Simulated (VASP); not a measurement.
# Sr3Ca (Fm-3m) in VASP: single point with PBEsol

Aim: the single point of Sr3Ca with PBEsol.

Everything below comes from runs of VASP 6.6.1. Logs are shortened: lines on timing, memory, paths and dates and some standing lists are left out, and cuts for length are marked.

### Step 1. The cell of the first run

The structure is cubic, space group Fm-3m (No. 225). Conventional cell: a = 9.461 Å, b = 9.461 Å, c = 9.461 Å, α = 90.00°, β = 90.00°, γ = 90.00°. Within 5.4 Å of Sr (site symmetry -43m) lie 10 Sr at 4.10 to 4.73 Å and 4 Ca at 4.10 Å. Sr (site symmetry m-3m) has 8 Sr at 4.10 Å and 6 Ca at 4.73 Å within 5.4 Å. Ca (site symmetry m-3m) has 14 Sr at 4.10 to 4.73 Å within 5.4 Å.

### Step 2. Single point, PBEsol

Contents of INCAR:

```
SYSTEM = Sr3Ca
ALGO = Normal ; EDIFF = 1E-6
ENCUT = 500 ; GGA = PS
GGA_COMPAT = .FALSE. ; ISIF = 2
ISMEAR = -1 ; ISYM = 0
LASPH = .TRUE. ; LCHARG = .FALSE.
LREAL = .FALSE. ; LWAVE = .FALSE.
NBANDS = 50 ; NELM = 120
PREC = Accurate ; SIGMA = 0.15
```

Contents of KPOINTS:

```
k-points
0
G
  2 3 3
  0 0 0
```

Contents of POSCAR:

```
Sr3Ca
1.0
    0.0000000000      9.4609040000      9.4609040000
    4.7304520000      0.0000000000      4.7304520000
    4.7304520000      4.7304520000      0.0000000000
Sr Ca
6 2
Direct
    0.1250000000      0.2500000000      0.2500000000
    0.3750000000      0.7500000000      0.7500000000
    0.2500000000      0.5000000000      0.5000000000
    0.6250000000      0.2500000000      0.2500000000
    0.8750000000      0.7500000000      0.7500000000
    0.7500000000      0.5000000000      0.5000000000
    0.0000000000      0.0000000000      0.0000000000
    0.5000000000      0.0000000000      0.0000000000
```

Potentials or basis: VASP PAW PBE potentials, release 64 (Sr_sv, Ca_sv).

Launch:

```bash
$ cat potpaw_PBE.64/Sr_sv/POTCAR potpaw_PBE.64/Ca_sv/POTCAR > POTCAR
$ mpirun -np 1 vasp_std > vasp.out
```

OUTCAR:

```text
SYSTEM = Sr3Ca
   EDIFF = 1E-6
   ENCUT = 500
   GGA = PS
   ISIF = 2
   ISMEAR = -1
   ISYM = 0
   LASPH = .TRUE.
   LREAL = .FALSE.
   NELM = 120
   PREC = Accurate

 ion  position               nearest neighbor table
   1  0.125  0.250  0.250-   7 4.10   7 4.10   3 4.10   6 4.10   7 4.10   8 4.10   3 4.10   3 4.10
                             5 4.73   5 4.73   2 4.73   2 4.73   5 4.73   2 4.73
   2  0.375  0.750  0.750-   3 4.10   3 4.10   3 4.10   6 4.10   7 4.10   8 4.10   8 4.10   8 4.10
                             4 4.73   1 4.73   1 4.73   4 4.73   1 4.73   4 4.73
   3  0.250  0.500  0.500-   1 4.10   1 4.10   1 4.10   2 4.10   4 4.10   5 4.10   2 4.10   2 4.10
[... 7 lines left out ...]
   7  0.000  0.000  0.000-   5 4.10   5 4.10   1 4.10   2 4.10   4 4.10   5 4.10   1 4.10   1 4.10

   8  0.500  0.000  0.000-   2 4.10   2 4.10   1 4.10   2 4.10   4 4.10   5 4.10   4 4.10   4 4.10

IMPORTANT INFORMATION: All symmetrisations will be switched off!
NOSYMM: (Re-)initialisation of all symmetry stuff for point group C_1.

----------------------------------------------------------------------------------------

                                     Primitive cell

  volume of cell :     423.4166

  direct lattice vectors                    reciprocal lattice vectors
     0.000000000  9.460904000  9.460904000    -0.052849072  0.052849072  0.052849072
     4.730452000  0.000000000  4.730452000     0.105698145 -0.105698145  0.105698145
     4.730452000  4.730452000  0.000000000     0.105698145  0.105698145 -0.105698145

  length of vectors
    13.379738749  6.689869375  6.689869375     0.091537278  0.183074557  0.183074557

  position of ions in fractional coordinates (direct lattice)
     0.125000000  0.250000000  0.250000000
     0.375000000  0.750000000  0.750000000
     0.250000000  0.500000000  0.500000000
     0.625000000  0.250000000  0.250000000
     0.875000000  0.750000000  0.750000000
     0.750000000  0.500000000  0.500000000
     0.000000000  0.000000000  0.000000000
     0.500000000  0.000000000  0.000000000

  ion indices of the primitive-cell ions
   primitive index   ion index
                 1           1
                 2           2
                 3           3
                 4           4
                 5           5
                 6           6
                 7           7
                 8           8

----------------------------------------------------------------------------------------

 KPOINTS: k-points

[... 78 lines left out ...]
   IBRION =     -1    ionic relax: 0-MD 1-quasi-New 2-CG
   NFREE  =      0    steps in history (QN), initial steepest desc. (CG)
   ISIF   =      2    stress and relaxation
   ISYM   =      0    0-nonsym 1-usesym 2-fastsym
   POTIM  = 0.5000    time-step for ionic-motion
   TEBEG  =    0.0;   TEEND  =   0.0 temperature during run
   PSTRESS=    0.0 pullay stress
   NELECT =      80.0000    total number of electrons
   NUPDOWN=      -1.0000    fix difference up-down
   EMIN   =  10.00;   EMAX   =-10.00  energy-range for DOS
   EFERMI =   0.00;   METHOD = LEGACY
   ISMEAR =    -1;   SIGMA  =   0.15  broadening in eV -4-tet -1-fermi 0-gaus
   EFERMI_NEDOS =   21; number of points for ismear=-14 and -15
   IALGO  =     38    algorithm
   IMIX   =      4    mixing-type and parameters
     AMIX     =   0.40;   BMIX     =  1.00
     AMIX_MAG =   1.60;   BMIX_MAG =  1.00
  volume/ion in A,a.u.               =      52.93       357.17
  Fermi-wavevector in a.u.,A,eV,Ry     =   0.939396  1.775202 12.006671  0.882465
  Thomas-Fermi vector in A             =   2.066704
   LORBIT       =      0    0 simple, 1 ext, 2 COOP (PROOUT), +10 PAW based schemes
   GGA     = PS    functional components
   LHFCALC =     F    Hartree Fock is set to
   AEXX    =    0.0000 exact exchange contribution
   IVDW    =     0    specifies the selected vdW correction
   LEPSILON=     F    determine dielectric tensor
   LRPA    =     F    only Hartree local field effects (RPA)
 non-spin polarized calculation
  energy-cutoff  :      500.00
  volume of cell :      423.42
 maximum number of plane-waves:     10762
 NGX is ok and might be reduce to    98
   NGX = 49   NGY = 25   NGZ = 25

 number of electron      80.0000003 magnetization

 Free energy of the ion-electron system (eV)
  ---------------------------------------------------
  ext. energy  EPLUGINS =         0.00000000
  ---------------------------------------------------
  free energy    TOTEN  =       -15.43528891 eV

  energy without entropy =      -14.53777525  energy(sigma->0) =      -14.98653208

 E-fermi :   1.4793     XC(G=0):  -7.4435

 val. band max:        1.4473670107   @ k =   0.0000   0.0000   0.0000
 cond. band min:       1.5037814634   @ k =   0.5000   0.0000   0.0000
 fundamental gap:      0.0564144526
 Fermi energy:         1.4793488111

 k-point     1 :       0.0000    0.0000    0.0000
  band No.  band energies     occupation
      1     -40.7404      2.00000
      2     -40.7404      2.00000
      3     -34.9996      2.00000
      4     -34.9972      2.00000
      5     -34.9583      2.00000
      6     -34.9575      2.00000
[... 519 lines left out ...]
     49       2.9231      0.00013
     50       2.9348      0.00012

------------------------ aborting loop because EDIFF is reached ----------------------------------------

  FORCE on cell =-STRESS in cart. coord.  units (eV):
  Direction    XX          YY          ZZ          XY          YZ          ZX
  --------------------------------------------------------------------------------------
  -------------------------------------------------------------------------------------
  Total       -2.6404637     -2.7009255     -2.7008265     -0.0872451      0.0714038     -0.0872836
  in kB       -9.9913199    -10.2201031    -10.2197285     -0.3301290      0.2701867     -0.3302745
  external PRESSURE =     -10.1437172 kB  Pullay stress =       0.0000000 kB

 VOLUME and BASIS-vectors are now :
 -----------------------------------------------------------------------------
  energy-cutoff  :      500.00
  volume of cell :      423.42
      direct lattice vectors                 reciprocal lattice vectors
     0.000000000  9.460904000  9.460904000    -0.052849072  0.052849072  0.052849072
     4.730452000  0.000000000  4.730452000     0.105698145 -0.105698145  0.105698145
     4.730452000  4.730452000  0.000000000     0.105698145  0.105698145 -0.105698145

 POSITION                                       TOTAL-FORCE (eV/Angst)
 -----------------------------------------------------------------------------------
      2.36523      2.36523      2.36523        -0.003789      0.002120      0.002119
      7.09568      7.09568      7.09568         0.003821     -0.002142     -0.002131
      4.73045      4.73045      4.73045         0.000005     -0.000003     -0.000016
      2.36523      7.09568      7.09568        -0.003818      0.002154      0.002140
      7.09568     11.82613     11.82613         0.003790     -0.002117     -0.002105
      4.73045      9.46090      9.46090        -0.000010      0.000019     -0.000000
      0.00000      0.00000      0.00000        -0.000011      0.000006      0.000008
      0.00000      4.73045      4.73045         0.000013     -0.000036     -0.000015
 -----------------------------------------------------------------------------------
    total drift:                                0.000017     -0.000004     -0.000021

  FREE ENERGIE OF THE ION-ELECTRON SYSTEM (eV)
  ---------------------------------------------------
  free  energy   TOTEN  =       -15.4352889087 eV

  energy  without entropy=      -14.5377752492  energy(sigma->0) =      -14.98653208
```

OSZICAR:

```text
N       E                     dE             d eps       ncg     rms          rms(c)
DAV:   1     0.638274680024E+03    0.63827E+03   -0.35523E+04  1040   0.133E+03
DAV:   2     0.405205307737E+02   -0.59775E+03   -0.58600E+03  1146   0.358E+02
DAV:   3    -0.101425956346E+02   -0.50663E+02   -0.49644E+02  1440   0.766E+01
DAV:   4    -0.150589677492E+02   -0.49164E+01   -0.48771E+01  1584   0.223E+01
DAV:   5    -0.154355647064E+02   -0.37660E+00   -0.37566E+00  1430   0.442E+00    0.292E+01
DAV:   6    -0.154339624904E+02    0.16022E-02   -0.18462E-01  1280   0.201E+00    0.166E+01
DAV:   7    -0.154348063755E+02   -0.84389E-03   -0.11324E-01  1256   0.224E+00    0.690E-01
DAV:   8    -0.154349493853E+02   -0.14301E-03   -0.13385E-02  1366   0.397E-01    0.219E-01
DAV:   9    -0.154351910785E+02   -0.24169E-03   -0.13149E-03  1600   0.117E-01    0.911E-02
DAV:  10    -0.154352409491E+02   -0.49871E-04   -0.16950E-04  1368   0.368E-02    0.656E-02
DAV:  11    -0.154352862371E+02   -0.45288E-04   -0.85958E-05  1382   0.450E-02    0.186E-02
DAV:  12    -0.154352869007E+02   -0.66360E-06   -0.19148E-05  1014   0.654E-03    0.687E-03
DAV:  13    -0.154352875002E+02   -0.59947E-06   -0.13901E-05   838   0.433E-03    0.167E-03
DAV:  14    -0.154352883423E+02   -0.84207E-06   -0.10390E-05   746   0.221E-03    0.916E-04
DAV:  15    -0.154352889087E+02   -0.56647E-06   -0.82467E-06   682   0.162E-03
   1 F= -.15435289E+02 E0= -.14986532E+02  d E =-.897514E+00
```

stdout:

```text
POSCAR found type information on POSCAR SrCa
 POSCAR found :  2 types and       8 ions
 scaLAPACK will be used
 -----------------------------------------------------------------------------
[... 47 lines left out ...]
|     a few unoccupied bands to accelerate the convergence of                 |
|     molecular-dynamics runs (even for insulators or semiconductors),        |
|     since the presence of unoccupied bands improves wavefunction            |
|     prediction and helps to suppress 'band-crossings'.                      |
|                                                                             |
 -----------------------------------------------------------------------------
```

Wall time 5.6 min (1 thread of Intel Xeon Platinum 8259CL at 2.50GHz (Skylake/Cascade Lake), shared host); peak memory 0.56 GiB.

Results:

```
Free energy            : -15.4353 eV
Pressure               : -1.0 GPa
Band gap on the k mesh : zero (bands 40 and 41 overlap by 0.22 eV)
```

Levels at points of the mesh, in eV from the Fermi level:
```
           k point  band 37  band 38  band 39  band 40  band 41  band 42
(0.00, 0.00, 0.00)    -0.03     0.07     0.07     0.24     0.25     0.25
(0.50, 0.00, 0.00)     0.02     0.02     0.03     0.03     0.26     0.26
```

Caveat: the k points lie up to 0.38 Å⁻¹ apart; the highest band is partly filled, so the run has too few bands; the PAW data sets were made with another functional, which shifts forces and pressure a little.

The gap in the log of VASP goes by the Fermi energy; the results here count the filled bands.